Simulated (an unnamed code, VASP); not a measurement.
# Sb (Antimony) in two plane-wave programs

Aim: how closely do two programs agree when they are given the same cell, functional and k mesh? The structure shown is the end of the unnamed-code relaxation below.

Program: the unnamed code. Level of theory: plane waves, with VASP 6.6.1 beside it; LDA. Results are calculated unless marked as measured.

## Step 1: Starting point

It takes space group R-3m (No. 166, trigonal). Conventional cell: a = 4.277 Å, b = 4.277 Å, c = 11.182 Å, α = 90.00°, β = 90.00°, γ = 120.00°. Nearest to Sb lie 3 Sb at 2.90 Å.

## Step 2: unnamed code: relaxation, LDA

The unnamed code runs on its PAW soft_1 files.

This run makes the geometry at which the two programs are then compared.

Input file input.yaml:

```yaml
crystal:
  lattice:
    - [2.1431316111, 1.2373376126, 3.727390094]
    - [-2.1431316111, 1.2373376126, 3.727390094]
    - [0.0, -2.4746752252, 3.727390094]
  atoms:
    - { symbol: Sb, position: [0.2353532314, 0.2353532309, 0.2353532314] }
    - { symbol: Sb, position: [0.7646467686, 0.7646467691, 0.7646467686] }
  conventional_axes: [[1, -1, 0], [0, 1, -1], [1, 1, 1]]
kpoints:
  mp_grid: { grid: [12, 12, 12] }
hamiltonian:
  xc: lda
  pseudopotentials: { kind: paw, paw: { folder: soft_1 }, xc_functional: pbe }
scf:
  occupations: { method: methfessel_paxton, width: 0.2 }
output:
  forces: true
  stress: true
  eigenvalues: true
relax:
  adjacent_minimum: "off"
  f_tol: 0.001
  max_steps: 60
  cell: { stress_tol: 0.01, fix: [c, angles] }
```

Started as:

```bash
dft run input.yaml --threads 4 --pin off --max-ram 10240MiB --backend cpu --events-out ev --progress --plain --runs-dir out
```

Numbers of over 12 decimals in the logs are rounded to 6 here.

What it wrote:

```text
Warning: crystal.symmetry: narrowed to the stabiliser of the fixed cell quantities (relax.cell.fix) — unitary ops 12 → 4. The narrowing is safe, since a smaller group never makes results wrong: the run goes on under it, on as many k-points as the starting group would need, or more. Excluded: 8 operations that would move a fixed cell quantity at a test strain (relax.cell.fix fixes c, alpha, beta, gamma). The cell can leave their symmetry as it relaxes.
Engine: dft, x86_64-unknown-linux-gnu
Pseudopotentials: kind: paw
Pseudopotential: Sb, paw, valence charge 15, recommended cutoff 420 eV (normal), soft_1/Sb.paw
Functional definition: SPW92
  exchange = slater_x
  correlation = pw_c
Crystal: 2 atoms, lattice volume = 59.305 Å³
Basis set: ecut = 420 eV, 1159 PW (Γ)
Bands: 19, of which v1, the nominal top of the filled ones, is band 15 counted from 1 (14 counted from 0)
Symmetry: 4 space group operations
k-points: 476 of 1728
Non-local potential: Sb, projectors of the file, l = 0: 2, l = 1: 2, l = 2: 2, l = 3: 1
PAW form: soft (Blöchl's): semilocal exchange-correlation on the pseudo side does not see the compensation charge
PAW frozen core: Sb, regenerated for the run's functional, and the local potential with it (the file was generated under x = pbe(κ = 0.804, μ = 0.219515), c = pbe(β = 0.066725))
PAW one-centre angular grid: Sb, 590 points (default); XC on 64 Gauss nodes
Initial density: superposition of atomic densities (chi_scale 0.1, normalization cell)
Initial wavefunctions: pseudopotential atomic-orbital guess
Functional: x = slater, c = lda
SCF iter   1: F=—  HF=-12671.792198 eV  |F-HF|=—  |Δ(HF+E_count)|=         —  Δρ=1.50e-2  dr2=1.09e-1  ethr=3.10e-3  ⟨swp⟩=6.0  Hψ=48227  notcnv=0
preconditioner: auto → none  [insulator: Δε(μ)=0.130 eV  Ē_g=8.765 eV  σ=0.200 eV  W_gap=0.52  n_scr=14 (ndim 8)  ℏωp=15.2 eV  f_vac=0.000  D(μ)=0.16/eV (n_scr^D=0)  ε∞_Penn≈4.0]
SCF iter   2: F=—  HF=-12671.767875 eV  |F-HF|=—  |Δ(HF+E_count)|=   2.43e-2  S|Δr|=    0.00e0  Δρ=6.80e-3  dr2=2.16e-2  ethr=3.63e-4  ⟨swp⟩=1.1  Hψ=12945  notcnv=0
SCF iter   3: F=—  HF=-12671.764204 eV  |F-HF|=—  |Δ(HF+E_count)|=   3.67e-3  S|Δr|=    0.00e0  Δρ=4.91e-4  dr2=9.36e-5  ethr=7.21e-5  ⟨swp⟩=1.8  Hψ=10731  notcnv=0
SCF iter   4: F=—  HF=-12671.764214 eV  |F-HF|=—  |Δ(HF+E_count)|=   1.02e-5  S|Δr|=    0.00e0  Δρ=1.69e-4  dr2=1.27e-5  ethr=3.12e-7  ⟨swp⟩=2.1  Hψ=16286  notcnv=0
SCF iter   5: F=—  HF=-12671.764212 eV  |F-HF|=—  |Δ(HF+E_count)|=   1.83e-6  S|Δr|=    0.00e0  Δρ=5.08e-5  dr2=2.33e-6  ethr=4.24e-8  ⟨swp⟩=2.0  Hψ=16240  notcnv=0
SCF iter   6: F=-12671.764212 eV  HF=-12671.764212 eV  |F-HF|=1.81e-9  |Δ(HF+E_count)|=   7.83e-7  S|Δr|=    0.00e0  Δρ=6.92e-6  dr2=1.52e-8  ethr=3.33e-10  ⟨swp⟩=5.4  Hψ=53839  notcnv=0
SCF 1 converged in 6 iterations: F = -12671.764212 eV  dr2 = 1.52e-8
  greatest PAW one-centre occupation: 0.997 electrons in one spin orbital (limit 2), on the Sb atom at site 1 (counted from 0), in its partial waves of l = 2
relax step   1: F+E_penalty+E_count = -12671.76421151 eV  Δ(F+E_penalty+E_count) = +0.000e0 eV  max|allowed force component| = 6.114e-2 eV/Å  Δτ_max = 0.0000 Å  P = -0.671 GPa  Ω = 59.305 Å³  fix = [c, alpha, beta, gamma]  reactions: c -1.172 GPa; alpha -0.000, beta +0.000, gamma +0.000 GPa/rad  (6 SCF iters, dr2 threshold 1.00e-7 eV, accepted)
[...]
relax step   2: F+E_penalty+E_count = -12671.76447043 eV  Δ(F+E_penalty+E_count) = -2.589e-4 eV  max|allowed force component| = 4.999e-2 eV/Å  Δτ_max = 0.0083 Å  P = +0.074 GPa  Ω = 58.812 Å³  energy of the carried Pulay correction = +6.943e-5 eV  fix = [c, alpha, beta, gamma]  reactions: c -0.533 GPa; alpha +0.000, beta -0.000, gamma +0.000 GPa/rad  (4 SCF iters, dr2 threshold 2.00e-7 eV, accepted)
[...]
relax step   3: F+E_penalty+E_count = -12671.76488421 eV  Δ(F+E_penalty+E_count) = -4.138e-4 eV  max|allowed force component| = 1.572e-3 eV/Å  Δτ_max = 0.0036 Å  P = -0.281 GPa  Ω = 59.049 Å³  energy of the carried Pulay correction = +3.606e-5 eV  fix = [c, alpha, beta, gamma]  reactions: c -0.832 GPa; alpha +0.000, beta -0.000, gamma +0.000 GPa/rad  (4 SCF iters, dr2 threshold 2.00e-7 eV, accepted)
[...]
relax step   4: F+E_penalty+E_count = -12671.76488469 eV  Δ(F+E_penalty+E_count) = -4.729e-7 eV  max|allowed force component| = 8.510e-5 eV/Å  Δτ_max = 0.0001 Å  P = -0.275 GPa  Ω = 59.047 Å³  energy of the carried Pulay correction = +3.627e-5 eV  fix = [c, alpha, beta, gamma]  reactions: c -0.826 GPa; alpha +0.000, beta -0.000, gamma +0.000 GPa/rad  (4 SCF iters, dr2 threshold 1.54e-10 eV, accepted)
[...]
relax step   5: F+E_penalty+E_count = -12671.76485021 eV  Δ(F+E_penalty+E_count) = +3.448e-5 eV  max|allowed force component| = 7.308e-5 eV/Å  Δτ_max = 0.0000 Å  P = -0.275 GPa  Ω = 59.047 Å³  fix = [c, alpha, beta, gamma]  reactions: c -0.825 GPa; alpha +0.000, beta -0.000, gamma +0.000 GPa/rad  stress off target by 1.66e-4 GPa on what of the cell is left free  SCF on the basis re-selected at this cell (its energy is not comparable with the rows above)  (8 SCF iters)
basis re-selected at this cell: Δ(F+E_penalty+E_count) = +3.448e-5 eV, ΔP = -0.000 GPa vs the last step (what re-selecting the basis moved, of the pressure what is left beyond the Pulay correction that the steps carried, after the strain that the cell walked since its last selection, with what the two solves' SCF thresholds leave and, on support functions, any second-order correction that the steps lacked; it is no m [...]
SCF converged after 8 iterations
Stability not checked: this state was not tested for a lower state beside it, because cold or Methfessel-Paxton smearing, or corrected tetrahedra, fill the levels in a way that the test cannot read (fill_not_monotonic; see scf.lower_state_search)
Free energy (F): -12671.764850 eV
Harris-Foulkes:  -12671.764850 eV  (|F-HF|=3.64e-12)
Internal energy: -12671.766946 eV  (E = F + TS)
E sigma→0 (E₀):  -12671.765374 eV
Entropy (-TS):   0.002095 eV (1.048 meV/atom)
Fermi energy:    10.311535 eV
--- Per-component energies (eV) ---
  E_band       = -329.848968
  E_kinetic    = 328.612072
  E_local      = -3138.183005  (includes V_loc(G=0)·N_el)
  E_nonlocal   = 787.560898
  E_hartree    = 1296.934461
  E_xc         = -197.961741
  E_vxc        = -183.559031  (∫ρ·V_xc dr)
  E_paw        = -8789.599650  (= ΣΔE_a)
  E_vpaw       = -718.149077  (= ΣTr[D̂ρ^β])
  E_aug_tail   = 0.000247  (compensation charges beyond the density's cutoff)
  E_ewald      = -2960.247849
  E_core_change = 1.117622  (= ΣΔE_core)
  E_smearing   = 0.002095  (= −TS)
  E_closure    = -0.000000  (closes the sum)
  Σ components = -12671.764850   (vs F -12671.764850, Δ=0.00e0)
--- Forces (eV/Å), atoms counted from 1 ---
  atom   1  Sb     0.00000000    -0.00000000    -0.00007308
  atom   2  Sb    -0.00000000     0.00000000     0.00007308
  max |Σ_I F_I| component: 0.00e0 eV/Å
--- Stress (GPa, compression-positive) ---
        0.000166      -0.000000       0.000000
       -0.000000       0.000166      -0.000000
        0.000000      -0.000000      -0.825395
  P = ⅓ Tr σ = -0.2750 GPa (-2.750 kbar)
--- Band table (eV; the first three rows and the last of 476) ---
  k-point 0: bands = [... 11 lower, 5.4531, 8.1785, 8.5348, 8.5348, 12.5514, 13.0759, 13.0759, 15.4882]
  k-point 1: bands = [... 11 lower, 5.0970, 8.2205, 8.5192, 8.6617, 12.4999, 12.8442, 12.8681, 15.1084]
  k-point 2: bands = [... 11 lower, 4.2594, 8.2510, 8.4841, 8.9580, 12.1816, 12.3064, 12.3458, 14.9228]
  k-point 475: bands = [... 11 lower, 1.0877, 9.0790, 9.0790, 9.9060, 10.3923, 10.3923, 11.3833, 17.4598]
--- Relaxed structure (4 steps of the walk, 4 accepted, 1 SCFs on fresh bases) ---
  F+E_penalty+E_count = -12671.76485021 eV   max|allowed force component| = 7.308e-5 eV/Å   (the final SCF, on the basis selected at the relaxed cell)
  cell:  # Å, volume = 59.0470 Å³
    - [2.138461, 1.234641, 3.727390094]
    - [-2.138461, 1.234641, 3.727390094]
    - [2.0247873417772412e-19, -2.469282, 3.727390094]
  atoms:
    - { symbol: Sb, position: [0.234925, 0.234925, 0.234925] }
    - { symbol: Sb, position: [0.765075, 0.765075, 0.765075] }
```

The job ended after 76 s (4 threads of Intel Xeon at 2.50GHz (Skylake/Cascade Lake), shared host; peak memory 0.74 GiB).

Reading the cycles: dr2 is the Hartree energy of the density residual (eV), the measure of convergence; HF is the Harris–Foulkes estimate of the energy, which meets the free energy F at convergence.

## Step 3: VASP: single point, LDA, pair 1

The same cell, functional (in two slightly different forms), mesh and smearing now go to VASP, with its own data sets.

Lines of VASP's logs that name or quote its potential files are left out.

Input file INCAR:

```
SYSTEM = Sb
PREC = Accurate
ENCUT = 500
EDIFF = 1E-06
NELM = 120
ISMEAR = 1
SIGMA = 0.2
LREAL = .FALSE.
ALGO = Normal
GGA = CA
NBANDS = 11
LORBIT = 11
LWAVE = .FALSE.
LCHARG = .FALSE.
ISIF = 2
LASPH = .TRUE.
GGA_COMPAT = .FALSE.
KPAR = 2
```

Input file POSCAR:

```
Sb
1.0
    2.1384609939      1.2346410305      3.7273900940
   -2.1384609939      1.2346410305      3.7273900940
    0.0000000000     -2.4692820609      3.7273900940
Sb
2
Direct
    0.2349254072      0.2349254076      0.2349254072
    0.7650745928      0.7650745924      0.7650745928
```

Input file KPOINTS:

```
Automatic mesh
0
Gamma
12 12 12
0 0 0
```

Potentials, in the order of the species: Sb (LDA family, release 64).

Started as:

```bash
mpirun -np 2 vasp_std
```

What it wrote:

```text
[banner, memory and clock lines left out]
running    2 mpi-ranks, on    1 nodes
 distrk:  each k-point on    1 cores,    2 groups
 distr:  one band on    1 cores,    1 groups

 POSCAR found type information on POSCAR Sb
 POSCAR found :  1 types and       2 ions
 LDA part: xc-table for (Slater(with rela. corr.)+CA(PZ))
 , standard interpolation
 POSCAR, INCAR and KPOINTS ok, starting setup
 FFT: planning ... GRIDC
 FFT: planning ... GRID_SOFT
 FFT: planning ... GRID
 WAVECAR not read
 entering main loop
       N       E                     dE             d eps       ncg     rms          rms(c)
DAV:   1     0.362331159381E+02    0.36233E+02   -0.34996E+03  4158   0.693E+02
DAV:   2    -0.766725446955E+01   -0.43900E+02   -0.42660E+02  5900   0.113E+02
DAV:   3    -0.963224763003E+01   -0.19650E+01   -0.19474E+01  5058   0.275E+01
DAV:   4    -0.964978704638E+01   -0.17539E-01   -0.17535E-01  4653   0.312E+00
DAV:   6    -0.963316615101E+01    0.16834E-01   -0.38799E-03  4629   0.335E-01    0.192E+00
DAV:   7    -0.962378376804E+01    0.93824E-02   -0.82938E-03  4596   0.485E-01    0.544E-02
DAV:   8    -0.962379510920E+01   -0.11341E-04   -0.22263E-04  4656   0.107E-01    0.180E-02
DAV:   9    -0.962379917029E+01   -0.40611E-05   -0.15272E-05  4788   0.240E-02    0.652E-03
DAV:  10    -0.962379880888E+01    0.36141E-06   -0.16600E-06  3004   0.725E-03
   1 F= -.96237988E+01 E0= -.96245160E+01  d E =0.215167E-02
```

OUTCAR, selected parts (step 3):

```text
ion  position               nearest neighbor table
   1  0.235  0.235  0.235-   2 2.90   2 2.90   2 2.90   2 3.31   2 3.31   2 3.31
   2  0.765  0.765  0.765-   1 2.90   1 2.90   1 2.90   1 3.31   1 3.31   1 3.31

  LATTYP: Found a trigonal (rhomboedric) cell.
 ALAT       =     4.4711062176
 COS(alpha) =     0.5424877919

 Subroutine GETGRP returns: Found 12 space group operations
 (whereof 12 operations were pure point group operations)

The static configuration has the point symmetry D_3d.

 Found    189 irreducible k-points:

   k-points           NKPTS =    189   k-points in BZ     NKDIM =    189   number of bands    NBANDS=     11

   dimension x,y,z NGX =    36 NGY =   36 NGZ =   36
   dimension x,y,z NGXF=    72 NGYF=   72 NGZF=   72

   ENCUT  =  500.0 eV  36.75 Ry    6.06 a.u.   8.15  8.15  8.15*2*pi/ulx,y,z

   NELECT =      10.0000    total number of electrons

 k-points in reciprocal lattice and weights: Automatic mesh
   0.00000000  0.00000000  0.00000000       0.001
   0.08333333 -0.00000000 -0.00000000       0.003
   0.16666667  0.00000000 -0.00000000       0.003
   0.25000000  0.00000000  0.00000000       0.003
   0.33333333 -0.00000000 -0.00000000       0.003
   0.41666667  0.00000000  0.00000000       0.003
   0.50000000  0.00000000  0.00000000       0.002
   0.08333333  0.08333333  0.00000000       0.003
   0.16666667  0.08333333  0.00000000       0.007
[...]
-0.41666667  0.50000000  0.41666667       0.003
   0.50000000  0.50000000  0.50000000       0.001

 average (electrostatic) potential at core
       1 -86.4967       2 -86.4967

 E-fermi :   7.4163

 k-point     1 :       0.0000    0.0000    0.0000
  band No.  band energies     occupation
      1      -5.4630      2.00000
      2       2.6431      2.00000
      3       5.2767      2.00000
      4       5.6258      2.00000
      5       5.6258      2.00000
      6       9.6139     -0.00000
      7      10.1661     -0.00000
      8      10.1661     -0.00000
      9      12.4587      0.00000
     10      12.4587      0.00000
    ...

 k-point     2 :       0.0833   -0.0000   -0.0000
  band No.  band energies     occupation
      1      -5.3846      2.00000
      2       2.2751      2.00000
      3       5.3183      2.00000
      4       5.6096      2.00000
      5       5.7630      2.00000
      6       9.5694     -0.00000
      7       9.9397     -0.00000
      8       9.9607     -0.00000
      9      12.1060      0.00000
     10      12.3916      0.00000
    ...

 k-point     3 :       0.1667    0.0000   -0.0000
  band No.  band energies     occupation
      1      -5.1504      2.00000
      2       1.4194      2.00000
      3       5.3469      2.00000
      4       5.5730      2.00000
      5       6.0736      2.00000
      6       9.2660     -0.00000
      7       9.4076     -0.00000
      8       9.4417     -0.00000
      9      11.9340      0.00000
     10      12.4113      0.00000
    ...

  Total        0.1165056      0.1165056     -0.2218557     -0.0000000     -0.0000000      0.0000000
  in kB        3.1612529      3.1612529     -6.0198129     -0.0000000     -0.0000000      0.0000000
  external PRESSURE =       0.1008976 kB  Pullay stress =       0.0000000 kB

  energy-cutoff  :      500.00
  volume of cell :       59.05
      direct lattice vectors                 reciprocal lattice vectors
     2.138460994  1.234641030  3.727390094     0.233813009  0.134992004  0.089428078
    -2.138460994  1.234641030  3.727390094    -0.233813009  0.134992004  0.089428078
     0.000000000 -2.469282061  3.727390094     0.000000000 -0.269984008  0.089428078

 POSITION                                       TOTAL-FORCE (eV/Angst)
 -----------------------------------------------------------------------------------
     -0.00000      0.00000      2.62698         0.000000      0.000000      0.069398
      0.00000     -0.00000      8.55519         0.000000     -0.000000     -0.069398
 -----------------------------------------------------------------------------------
    total drift:                               -0.000000     -0.000000      0.000000

  FREE ENERGIE OF THE ION-ELECTRON SYSTEM (eV)
  ---------------------------------------------------
  free  energy   TOTEN  =        -9.6237988089 eV

  energy  without entropy=       -9.6259504752  energy(sigma->0) =       -9.62451603

 total charge
# of ion       s       p       d       tot
------------------------------------------
    1        1.223   1.167   0.040   2.429
    2        1.223   1.167   0.040   2.429
--------------------------------------------------
tot          2.445   2.333   0.079   4.858

[... 3 further parts left out ...]
```

The run ends at a pressure of 0.01 GPa, with forces up to 0.069 eV/Å.

## Step 4: Comparison

Known differences besides the potentials themselves: the two LDA forms differ slightly; the data sets hold 30 valence electrons in the unnamed code (on its PAW soft_1 files) and 10 in VASP; the cutoff is 420 eV in the unnamed code and 500 eV in VASP; VASP's log shows a relativistic correction to its local exchange, the unnamed code's none; the unnamed code's pressure holds a Pulay correction, VASP's none. Total energies have different zeros and are not compared.

Both answers:

```
      quantity  unnamed  VASP  difference
pressure (GPa)   -0.28  0.01       -0.29
```

Forces (eV/Å; atoms numbered as in POSCAR):

```
atom      unnamed x, y, z          VASP x, y, z
 Sb1  0.000, 0.000, 0.000   0.000, 0.000, 0.069
 Sb2  0.000, 0.000, 0.000  0.000, 0.000, -0.069
```

The forces differ by 40 meV/Å r.m.s., where the r.m.s. force is 0.000 eV/Å in the unnamed code and 0.040 eV/Å in VASP: the atoms lie near their places of rest in the unnamed code, so a percentage would say little (all taken over all components).

## Step 5: unnamed code: relaxation, LDA

This run makes the geometry at which the two programs are then compared. The cell compared in this pair holds 59.36 Å³, against 59.05 Å³ for the pair before.

The structure compared here is the end of the unnamed-code relaxation.

input.yaml, the sections that differ from step 2:

```yaml
crystal:
  lattice:
    - [2.1384609939, 1.2346410305, 3.7639331341]
    - [-2.1384609939, 1.2346410305, 3.7639331341]
    - [0.0, -2.4692820609, 3.7639331341]
  atoms:
    - { symbol: Sb, position: [0.2349254072, 0.2349254076, 0.2349254072] }
    - { symbol: Sb, position: [0.7650745928, 0.7650745924, 0.7650745928] }
  conventional_axes: [[1, -1, 0], [0, 1, -1], [1, 1, 1]]
# kpoints, hamiltonian, scf, output, relax: as in step 2
```

Started as:

```bash
dft run input.yaml --threads 4 --pin off --max-ram 10240MiB --backend cpu --events-out ev --progress --plain --runs-dir out
```

What it wrote:

```text
[...]
Crystal: 2 atoms, lattice volume = 59.626 Å³
Basis set: ecut = 420 eV, 1183 PW (Γ)
Bands: 19, of which v1, the nominal top of the filled ones, is band 15 counted from 1 (14 counted from 0)
Symmetry: 4 space group operations
k-points: 476 of 1728
[...]
k-point 475: bands = [... 11 lower, 1.0422, 9.0327, 9.0327, 9.8782, 10.3902, 10.3902, 11.3749, 17.2855]
--- Relaxed structure (4 steps of the walk, 4 accepted, 1 SCFs on fresh bases) ---
[...]
cell:  # Å, volume = 59.3567 Å³
    - [2.133628, 1.231851, 3.763933]
    - [-2.133628, 1.231851, 3.763933]
    - [-8.167222460000931e-19, -2.463701, 3.763933]
  atoms:
    - { symbol: Sb, position: [0.234530, 0.234530, 0.234530] }
    - { symbol: Sb, position: [0.765470, 0.765470, 0.765470] }
[key lines of the parts left out:]
SCF converged after 5 iterations
Free energy (F): -12671.761223 eV
Fermi energy:    10.240591 eV
P = ⅓ Tr σ = -0.3941 GPa (-3.941 kbar)
```

Wall time 93 s (4 threads of Intel Xeon at 2.50GHz (Skylake/Cascade Lake), shared host); peak memory 0.75 GiB.

[end of part 1 of 2]

[Lines on the potential files, build, host, timing and source positions are cut from VASP's logs without a mark.]

[Logs are printed without paths, hosts, clocks, repeated set-up lines and the standing remarks that a program may print on its own settings, such as how far it seeks lower states.]

[Hosts, paths, dates, database ids (printed as entryN), source tags and the programs' standing remarks are cut or masked in the printed files.]

[VASP runs that did not converge can be left out without a line of their own.]
